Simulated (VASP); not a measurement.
# EuPPt3: structure and properties in VASP, part 5 of 6

Wanted: the relaxed cell of EuPPt3 and its properties. The start is a cell from a database of measured crystal structures.

VASP 6.6.1; PBEsol, DFT+U (Eu f 8 eV, Pt d 4.5 eV), spin-polarised from an antiferromagnetic start; plane waves and PAW (Pt, Eu, P).

Still holding for the runs below: The magnetic state follows from one typed start and may not be the lowest. The k-mesh is coarse for a metal. A U on the itinerant d states of such a compound is hard to justify; it moves the bands at the Fermi level and favours large moments.

So far. Step 3 (Second relaxation): It ends with a largest force of 0.005 eV/Å and a pressure of 0.05 GPa. The volume moved by under 0.01 %: the run met its threshold at the first step. Step 4 (Density, ELF and potential (PBEsol + U)): In this run the pressure is 0.02 GPa, small enough to go on. The relaxed cell has a = 5.706, c = 5.297 Å (conventional setting).

## Step 5: Bands along the symmetry lines (PBEsol + U)

Levels along the symmetry lines show where the bands peak and cross; KPOINTS_OPT computes them in the converged potential.

The input, INCAR:

```
SYSTEM = EuPPt3
PREC = Accurate
ENCUT = 450
EDIFF = 1E-06
NELM = 150
ISMEAR = -1
SIGMA = 0.05
LREAL = .FALSE.
ALGO = Normal
GGA = PS
NBANDS = 83
ISPIN = 2
MAGMOM = 0 0 0 0 0 0 6.738 -6.738 0 0
LDAU = .TRUE.
LDAUTYPE = 2
LDAUL = 2 3 -1
LDAUU = 4.5 8 0
LDAUJ = 0 0 0
LDAUPRINT = 1
LASPH = .TRUE.
LMAXMIX = 6
AMIX = 0.2
BMIX = 1E-04
AMIX_MAG = 0.8
BMIX_MAG = 1E-04
LORBIT = 11
LWAVE = .FALSE.
LCHARG = .FALSE.
KPAR = 4
```

The input, POSCAR:

```
EuPPt3
1.0
    5.7060990265      0.0000000000      0.0000000000
    0.0000000000      5.7060990265      0.0000000000
    0.0000000000      0.0000000000      5.2972832776
Pt Eu P
6 2 2
Direct
    0.7500000000      0.2500000000      0.5000000000
    0.7500000000      0.7500000000      0.5000000000
    0.2500000000      0.7500000000      0.5000000000
    0.2500000000      0.2500000000      0.5000000000
    0.5000000000      0.0000000000      0.8605007662
    0.0000000000      0.5000000000      0.1394992338
    0.5000000000      0.5000000000      0.0000000000
    0.0000000000      0.0000000000      0.0000000000
    0.5000000000      0.0000000000      0.2767311861
    0.0000000000      0.5000000000      0.7232688139
```

The input, KPOINTS:

```
Automatic mesh
0
Gamma
4 4 4
0 0 0
```

The input, KPOINTS_OPT:

```
Line mode
12
Line-mode
Reciprocal
  0.00000000   0.00000000   0.00000000 GAMMA
  0.00000000   0.50000000   0.00000000 X

  0.00000000   0.50000000   0.00000000 X
  0.50000000   0.50000000   0.00000000 M

  0.50000000   0.50000000   0.00000000 M
  0.00000000   0.00000000   0.00000000 GAMMA

  0.00000000   0.00000000   0.00000000 GAMMA
  0.00000000   0.00000000   0.50000000 Z

  0.00000000   0.00000000   0.50000000 Z
  0.00000000   0.50000000   0.50000000 R

  0.00000000   0.50000000   0.50000000 R
  0.50000000   0.50000000   0.50000000 A

  0.50000000   0.50000000   0.50000000 A
  0.00000000   0.00000000   0.50000000 Z

  0.00000000   0.50000000   0.00000000 X
  0.00000000   0.50000000   0.50000000 R

  0.50000000   0.50000000   0.00000000 M
  0.50000000   0.50000000   0.50000000 A
```

PAW data sets: Pt, Eu and P (PBE family, release 64).

Command:

```console
> mpirun -np 4 vasp_std
```

The program printed:

```text
[... set-up lines as in an earlier step ...]
 entering main loop
       N       E                     dE             d eps       ncg     rms          rms(c)
DAV:   1     0.826109691125E+03    0.82611E+03   -0.37046E+04 10169   0.433E+03
DAV:   2     0.965812422484E+02   -0.72953E+03   -0.63023E+03 10763   0.647E+02
DAV:   3    -0.365740257039E+02   -0.13316E+03   -0.12373E+03  9179   0.182E+02
DAV:   4    -0.507929878423E+02   -0.14219E+02   -0.13963E+02 10386   0.522E+01
DAV:   5    -0.536323716992E+02   -0.28394E+01   -0.28243E+01 11656   0.196E+01    0.723E+01
DAV:   6    -0.656078565515E+02   -0.11975E+02   -0.96528E+00 10381   0.294E+01    0.426E+01
DAV:   7    -0.658837114524E+02   -0.27585E+00   -0.33415E+00 11708   0.268E+01    0.248E+01
DAV:   8    -0.659567860938E+02   -0.73075E-01   -0.81729E-01 11240   0.122E+01    0.149E+01
DAV:   9    -0.659721348884E+02   -0.15349E-01   -0.24208E-01 11856   0.573E+00    0.716E+00
DAV:  10    -0.659855517343E+02   -0.13417E-01   -0.53413E-02 11472   0.826E-01    0.411E+00
DAV:  11    -0.659903675676E+02   -0.48158E-02   -0.15243E-02 11240   0.271E+00    0.159E+00
DAV:  12    -0.659913550679E+02   -0.98750E-03   -0.83737E-03 11872   0.958E-01    0.120E+00
DAV:  13    -0.659921178623E+02   -0.76279E-03   -0.44752E-03 11768   0.337E-01    0.562E-01
DAV:  14    -0.659923484758E+02   -0.23061E-03   -0.62531E-04 11704   0.210E-01    0.280E-01
DAV:  15    -0.659924043311E+02   -0.55855E-04   -0.21722E-04 11912   0.167E-01    0.134E-01
DAV:  16    -0.659924258907E+02   -0.21560E-04   -0.20004E-04 11624   0.935E-02    0.702E-02
DAV:  17    -0.659924304404E+02   -0.45497E-05   -0.71042E-05 11160   0.245E-02    0.121E-01
DAV:  18    -0.659924307292E+02   -0.28874E-06   -0.28973E-06  6168   0.869E-03
   1 F= -.65992431E+02 E0= -.65984505E+02  d E =-.158506E-01  mag=    -0.0000
 Start KPOINTS_OPT (optional k-point list driver)
k-point batch [1-18\108]
       N       E                     dE             ncg
DAV:   1     0.184574044083E+05   -0.11394E+04    10179
DAV:   2     0.461579286696E+04   -0.13842E+05    10745
DAV:   3     0.237234444475E+04   -0.22434E+04     9412
DAV:   4     0.215524997039E+04   -0.21709E+03    11006
DAV:   5     0.210517912316E+04   -0.50071E+02    11861
DAV:   6     0.209501430782E+04   -0.10165E+02    11795
DAV:   7     0.209325233979E+04   -0.17620E+01    11784
DAV:   8     0.209304682105E+04   -0.20552E+00    10760
DAV:   9     0.209300900290E+04   -0.37818E-01    10992
DAV:  10     0.209300174281E+04   -0.72601E-02     9760
DAV:  11     0.209299975851E+04   -0.19843E-02    10720
DAV:  12     0.209299910361E+04   -0.65490E-03     9840
DAV:  13     0.209299890327E+04   -0.20034E-03     9784
DAV:  14     0.209299883209E+04   -0.71174E-04     8136
DAV:  15     0.209299880696E+04   -0.25131E-04     6800
DAV:  16     0.209299879690E+04   -0.10061E-04     5840
DAV:  17     0.209299879374E+04   -0.31634E-05     5376
DAV:  18     0.209299879254E+04   -0.12011E-05     4648
DAV:  19     0.209299879203E+04   -0.50618E-06     4336
[...]
k-point batch [91-108\108]
       N       E                     dE             ncg
DAV:   1     0.185108338842E+05   -0.24577E+05    10149
DAV:   2     0.462712123752E+04   -0.13884E+05    10696
DAV:   3     0.233322937533E+04   -0.22939E+04     9321
DAV:   4     0.210922586260E+04   -0.22400E+03    10776
DAV:   5     0.205915027728E+04   -0.50076E+02    11822
DAV:   6     0.204821674915E+04   -0.10934E+02    11820
DAV:   7     0.204624184159E+04   -0.19749E+01    11696
DAV:   8     0.204599511381E+04   -0.24673E+00    10752
DAV:   9     0.204595251517E+04   -0.42599E-01    10952
DAV:  10     0.204594472922E+04   -0.77860E-02     9624
DAV:  11     0.204594258112E+04   -0.21481E-02    10544
DAV:  12     0.204594191576E+04   -0.66536E-03     9816
DAV:  13     0.204594169599E+04   -0.21977E-03    10256
DAV:  14     0.204594162004E+04   -0.75951E-04     8528
DAV:  15     0.204594159679E+04   -0.23255E-04     6360
DAV:  16     0.204594158640E+04   -0.10385E-04     5464
DAV:  17     0.204594158308E+04   -0.33221E-05     5024
DAV:  18     0.204594158160E+04   -0.14821E-05     4632
DAV:  19     0.204594158111E+04   -0.48727E-06     4320
```

Wall time 28 min (4 MPI ranks of AMD EPYC 7R43, shared host); peak memory 2.8 GiB.

Parts of OUTCAR (step 5):

```text
   k-points           NKPTS =     18   k-points in BZ     NKDIM =     18   number of bands    NBANDS=     83

   NELECT =     104.0000    total number of electrons

atom =   1  type =  1  l = 2

 onsite density matrix

spin component  1

  0.8954 -0.0193 -0.0100 -0.0193 -0.0000
 -0.0193  0.8678 -0.0048 -0.0398  0.0043
 -0.0100 -0.0048  0.8728 -0.0048  0.0000
 -0.0193 -0.0398 -0.0048  0.8678 -0.0043
 -0.0000  0.0043  0.0000 -0.0043  0.8226

spin component  2

 occupancies and eigenvectors

  o =  0.8166  v = -0.3420 -0.6532 -0.1724 -0.6532  0.0000  0.0000  0.0000  0.0000  0.0000  0.0000      0.0000  0.0000  0.0000  0.0000  0.0000  0.0000  0.0000  0.0000  0.0000  0.0000
  o =  0.8166  v =  0.0000  0.0000  0.0000  0.0000  0.0000 -0.3420 -0.6532 -0.1724 -0.6532  0.0000      0.0000  0.0000  0.0000  0.0000  0.0000  0.0000  0.0000  0.0000  0.0000  0.0000
  o =  0.8222  v = -0.0000  0.0505 -0.0000 -0.0505 -0.9974  0.0000  0.0000  0.0000  0.0000  0.0000      0.0000  0.0000  0.0000  0.0000  0.0000  0.0000  0.0000  0.0000  0.0000  0.0000
  o =  0.8222  v =  0.0000  0.0000  0.0000  0.0000  0.0000 -0.0000  0.0505 -0.0000 -0.0505 -0.9974      0.0000  0.0000  0.0000  0.0000  0.0000  0.0000  0.0000  0.0000  0.0000  0.0000
  o =  0.8730  v =  0.0000  0.0000  0.0000  0.0000  0.0000 -0.1438  0.1646 -0.9618  0.1646  0.0000      0.0000  0.0000  0.0000  0.0000  0.0000  0.0000  0.0000  0.0000  0.0000  0.0000
  o =  0.8730  v = -0.1438  0.1646 -0.9618  0.1646  0.0000  0.0000  0.0000  0.0000  0.0000  0.0000      0.0000  0.0000  0.0000  0.0000  0.0000  0.0000  0.0000  0.0000  0.0000  0.0000
  o =  0.9067  v =  0.0000  0.0000  0.0000  0.0000  0.0000 -0.9286  0.2151  0.2125  0.2151 -0.0000      0.0000  0.0000  0.0000  0.0000  0.0000  0.0000  0.0000  0.0000  0.0000  0.0000
  o =  0.9067  v = -0.9286  0.2151  0.2125  0.2151 -0.0000  0.0000  0.0000  0.0000  0.0000  0.0000      0.0000  0.0000  0.0000  0.0000  0.0000  0.0000  0.0000  0.0000  0.0000  0.0000
  o =  0.9081  v = -0.0000  0.7053  0.0000 -0.7053  0.0714  0.0000  0.0000  0.0000  0.0000  0.0000      0.0000  0.0000  0.0000  0.0000  0.0000  0.0000  0.0000  0.0000  0.0000  0.0000
  o =  0.9081  v =  0.0000  0.0000  0.0000  0.0000  0.0000 -0.0000  0.7053  0.0000 -0.7053  0.0714      0.0000  0.0000  0.0000  0.0000  0.0000  0.0000  0.0000  0.0000  0.0000  0.0000

atom =   2  type =  1  l = 2

 onsite density matrix

spin component  1

  0.8954 -0.0193  0.0100  0.0193 -0.0000
 -0.0193  0.8678  0.0048  0.0398 -0.0043
  0.0100  0.0048  0.8728 -0.0048  0.0000
  0.0193  0.0398 -0.0048  0.8678 -0.0043
 -0.0000 -0.0043  0.0000 -0.0043  0.8226

spin component  2

 occupancies and eigenvectors

  o =  0.8166  v = -0.3420 -0.6532  0.1724  0.6532 -0.0000  0.0000  0.0000  0.0000  0.0000  0.0000      0.0000  0.0000  0.0000  0.0000  0.0000  0.0000  0.0000  0.0000  0.0000  0.0000
  o =  0.8166  v =  0.0000  0.0000  0.0000  0.0000  0.0000 -0.3420 -0.6532  0.1724  0.6532 -0.0000      0.0000  0.0000  0.0000  0.0000  0.0000  0.0000  0.0000  0.0000  0.0000  0.0000
  o =  0.8222  v = -0.0000  0.0505  0.0000  0.0505  0.9974  0.0000  0.0000  0.0000  0.0000  0.0000      0.0000  0.0000  0.0000  0.0000  0.0000  0.0000  0.0000  0.0000  0.0000  0.0000
  o =  0.8222  v =  0.0000  0.0000  0.0000  0.0000  0.0000 -0.0000  0.0505  0.0000  0.0505  0.9974      0.0000  0.0000  0.0000  0.0000  0.0000  0.0000  0.0000  0.0000  0.0000  0.0000
  o =  0.8730  v =  0.0000  0.0000  0.0000  0.0000  0.0000 -0.1438  0.1646  0.9618 -0.1646 -0.0000      0.0000  0.0000  0.0000  0.0000  0.0000  0.0000  0.0000  0.0000  0.0000  0.0000
  o =  0.8730  v = -0.1438  0.1646  0.9618 -0.1646 -0.0000  0.0000  0.0000  0.0000  0.0000  0.0000      0.0000  0.0000  0.0000  0.0000  0.0000  0.0000  0.0000  0.0000  0.0000  0.0000
  o =  0.9067  v =  0.9286 -0.2151  0.2125  0.2151  0.0000  0.0000  0.0000  0.0000  0.0000  0.0000      0.0000  0.0000  0.0000  0.0000  0.0000  0.0000  0.0000  0.0000  0.0000  0.0000
[...]
o =  0.0035  v =  0.0000  0.0000 -0.0000  0.0000 -0.5943  0.0000  0.8042  0.0000  0.0000  0.0000  0.0000  0.0000  0.0000  0.0000      0.0000  0.0000  0.0000  0.0000  0.0000  0.0000  0.0000  0.0000  0.0000  0.0000  0.0000  0.0000  0.0000  0.0000
  o =  0.9722  v =  0.0000  0.0000  0.0000  0.0000  0.0000  0.0000  0.0000  0.0000  1.0000 -0.0000  0.0000 -0.0000 -0.0000 -0.0000      0.0000  0.0000  0.0000  0.0000  0.0000  0.0000  0.0000  0.0000  0.0000  0.0000  0.0000  0.0000  0.0000  0.0000
  o =  0.9730  v =  0.0000  0.0000  0.0000  0.0000  0.0000  0.0000  0.0000  0.6662  0.0000  0.7457 -0.0000  0.0000 -0.0000 -0.0000      0.0000  0.0000  0.0000  0.0000  0.0000  0.0000  0.0000  0.0000  0.0000  0.0000  0.0000  0.0000  0.0000  0.0000
  o =  0.9730  v =  0.0000  0.0000  0.0000  0.0000  0.0000  0.0000  0.0000  0.0000 -0.0000  0.0000  0.0000 -0.7457  0.0000  0.6662      0.0000  0.0000  0.0000  0.0000  0.0000  0.0000  0.0000  0.0000  0.0000  0.0000  0.0000  0.0000  0.0000  0.0000
  o =  0.9767  v =  0.0000  0.0000  0.0000  0.0000  0.0000  0.0000  0.0000  0.0000 -0.0000 -0.0000  0.0000 -0.0000 -1.0000 -0.0000      0.0000  0.0000  0.0000  0.0000  0.0000  0.0000  0.0000  0.0000  0.0000  0.0000  0.0000  0.0000  0.0000  0.0000
  o =  0.9768  v =  0.0000  0.0000  0.0000  0.0000  0.0000  0.0000  0.0000  0.0000 -0.0000  0.0000  0.0000 -0.6662  0.0000 -0.7457      0.0000  0.0000  0.0000  0.0000  0.0000  0.0000  0.0000  0.0000  0.0000  0.0000  0.0000  0.0000  0.0000  0.0000
  o =  0.9768  v =  0.0000  0.0000  0.0000  0.0000  0.0000  0.0000  0.0000 -0.7457  0.0000  0.6662 -0.0000  0.0000 -0.0000 -0.0000      0.0000  0.0000  0.0000  0.0000  0.0000  0.0000  0.0000  0.0000  0.0000  0.0000  0.0000  0.0000  0.0000  0.0000
  o =  0.9771  v =  0.0000  0.0000  0.0000  0.0000  0.0000  0.0000  0.0000  0.0000  0.0000 -0.0000 -1.0000 -0.0000 -0.0000 -0.0000      0.0000  0.0000  0.0000  0.0000  0.0000  0.0000  0.0000  0.0000  0.0000  0.0000  0.0000  0.0000  0.0000  0.0000

 E-fermi :   8.0003

 spin component 1
 k-point     1 :       0.0000    0.0000    0.0000
  band No.  band energies     occupation
    ...
     49       6.9034      1.00000
     50       6.9478      1.00000
     51       6.9478      1.00000
     52       7.3753      1.00000
     53       7.6428      0.99922
     54       8.5568      0.00001
     55       8.5568      0.00001
     56      10.3473      0.00000
     57      10.3473      0.00000
     58      10.5512      0.00000
    ...

 k-point     2 :       0.2500    0.0000    0.0000
  band No.  band energies     occupation
    ...
     49       6.9034      1.00000
     50       6.9674      1.00000
     51       7.0896      1.00000
     52       7.5637      0.99984
     53       7.5726      0.99981
     54       8.5186      0.00003
     55       9.6552      0.00000
     56       9.9108      0.00000
     57       9.9452      0.00000
     58      10.8999      0.00000
    ...

  Total        0.0575385      0.0575385      0.1113156      0.0000000      0.0000000      0.0000000
  in kB        0.5344871      0.5344871      1.0340335      0.0000000      0.0000000      0.0000000
  external PRESSURE =       0.7010026 kB  Pullay stress =       0.0000000 kB

 POSITION                                       TOTAL-FORCE (eV/Angst)
 -----------------------------------------------------------------------------------
      4.27957      1.42652      2.64864         0.000000     -0.000000      0.000000
      4.27957      4.27957      2.64864        -0.000000      0.000000     -0.000000
      1.42652      4.27957      2.64864        -0.000000      0.000000      0.000000
      1.42652      1.42652      2.64864         0.000000     -0.000000      0.000000
      2.85305      0.00000      4.55832        -0.000000      0.000000      0.004192
      0.00000      2.85305      0.73897         0.000000      0.000000     -0.004192
      2.85305      2.85305      0.00000        -0.000000      0.000000      0.000000
      0.00000      0.00000      0.00000         0.000000     -0.000000      0.000000
      2.85305      0.00000      1.46592         0.000000      0.000000     -0.000853
      0.00000      2.85305      3.83136         0.000000      0.000000      0.000853
 -----------------------------------------------------------------------------------
    total drift:                                0.000000     -0.000000     -0.000000

  FREE ENERGIE OF THE ION-ELECTRON SYSTEM (eV)
  ---------------------------------------------------
  free  energy   TOTEN  =       -65.9924307292 eV

  energy  without entropy=      -65.9765801700  energy(sigma->0) =      -65.98450545

[... 9 parts as in an earlier step ...]

[... 8 further parts left out ...]
```

Spin-orbit coupling is off here; with elements this heavy it splits and shifts levels by tenths of an eV or more.

This step gave:

| Quantity | Value |
| --- | --- |
| SCF cycles | 18 |
| bands | 83 |
| pressure | 0.07010 GPa |

Both spin channels agree. The electronic bands at the labelled points (eV, zero at the Fermi level; # counts the bands kept):

| point | #39 | #40 | #41 | #42 | #43 | #44 | #45 | #46 |
| --- | --- | --- | --- | --- | --- | --- | --- | --- |
| Γ | -1.10 | -1.05 | -1.05 | -0.63 | -0.36 | 0.56 | 0.56 | 2.35 |
| 0.45 of the way | -1.09 | -1.04 | -0.94 | -0.52 | -0.48 | 0.53 | 1.75 | 1.80 |
| X | -1.12 | -0.98 | -0.72 | 0.27 | 0.29 | 0.53 | 0.59 | 2.05 |
| 0.45 of the way | -1.06 | -0.78 | -0.61 | -0.28 | -0.28 | 0.47 | 0.52 | 2.61 |
| M | -1.12 | -0.55 | -0.55 | -0.18 | -0.15 | 0.30 | 0.30 | 2.89 |
| 0.45 of the way | -1.02 | -0.93 | -0.76 | -0.68 | -0.39 | 0.57 | 0.69 | 2.66 |
| Γ | -1.10 | -1.05 | -1.05 | -0.63 | -0.36 | 0.56 | 0.56 | 2.35 |
| 0.45 of the way | -0.94 | -0.94 | -0.63 | -0.03 | 0.08 | 0.67 | 0.67 | 2.20 |
| Z | -1.00 | -1.00 | -0.63 | 0.76 | 0.98 | 0.98 | 1.50 | 1.95 |
| 0.55 of the way | -1.05 | -0.92 | -0.73 | -0.26 | 0.97 | 1.10 | 1.53 | 1.74 |
| R | -1.05 | -0.88 | -0.74 | 0.69 | 0.79 | 0.83 | 0.96 | 1.42 |
| 0.45 of the way | -1.13 | -0.82 | -0.82 | -0.39 | -0.28 | 1.25 | 1.31 | 2.05 |
| A | -1.14 | -1.14 | -1.02 | -0.99 | -0.99 | 2.25 | 2.32 | 2.77 |
| 0.45 of the way | -1.11 | -1.08 | -0.74 | -0.50 | 0.39 | 1.00 | 1.08 | 1.95 |
| Z | -1.00 | -1.00 | -0.63 | 0.76 | 0.98 | 0.98 | 1.50 | 1.95 |
| jump to X | -1.12 | -0.98 | -0.72 | 0.27 | 0.29 | 0.53 | 0.59 | 2.05 |
| 0.45 of the way | -1.12 | -1.02 | -0.94 | 0.46 | 0.47 | 1.17 | 1.31 | 1.75 |
| R | -1.05 | -0.88 | -0.74 | 0.69 | 0.79 | 0.83 | 0.96 | 1.42 |
| jump to M | -1.12 | -0.55 | -0.55 | -0.18 | -0.15 | 0.30 | 0.30 | 2.89 |
| 0.45 of the way | -1.14 | -0.93 | -0.93 | 0.20 | 0.23 | 1.59 | 1.74 | 1.74 |
| A | -1.14 | -1.14 | -1.02 | -0.99 | -0.99 | 2.25 | 2.32 | 2.77 |

Of the projections kept (Pt, Eu, P), the largest for each band there; the rest of the weight can lie on other orbitals:

```csv
point,#39,#40,#41,#42,#43,#44,#45,#46
Γ,Eu 0.96,Eu 0.92,Eu 0.92,Pt 1.00,Pt 0.75,Pt 0.92,Pt 0.92,Pt 0.62
X,Eu 0.84,Eu 0.82,Eu 0.61,Pt 0.84,Pt 0.86,Pt 0.83,Pt 0.83,Pt 0.66
M,Eu 0.95,Pt 0.54,Pt 0.54,Pt 0.67,Pt 0.66,Pt 0.82,Pt 0.82,Pt 0.57
Γ,Eu 0.96,Eu 0.92,Eu 0.92,Pt 1.00,Pt 0.75,Pt 0.92,Pt 0.92,Pt 0.62
Z,Eu 0.86,Eu 0.86,Pt 1.00,Pt 0.86,Pt 0.91,Pt 0.91,Pt 0.63,Pt 0.75
R,Eu 0.93,Pt 0.61,Pt 0.56,Pt 0.76,Pt 0.83,Pt 0.84,Pt 0.73,Pt 0.81
```

There is no gap at this level.

(Continued in part 6 of 6.)

[Lines on the potential files, build, host, timing and source positions are cut from VASP's logs without a mark.]

[Logs are printed without paths, hosts, clocks, repeated set-up lines and the standing remarks that a program may print on its own settings, such as how far it seeks lower states.]

[Hosts, paths, dates, database ids (printed as entryN), source tags and the programs' standing remarks are cut or masked in the printed files.]

[A measured line is paired with the nearest computed mode of its activity, which favours agreement.]

[In band tables of VASP the shares of atoms and orbitals are scaled to a sum of 1 inside the atoms' spheres.]
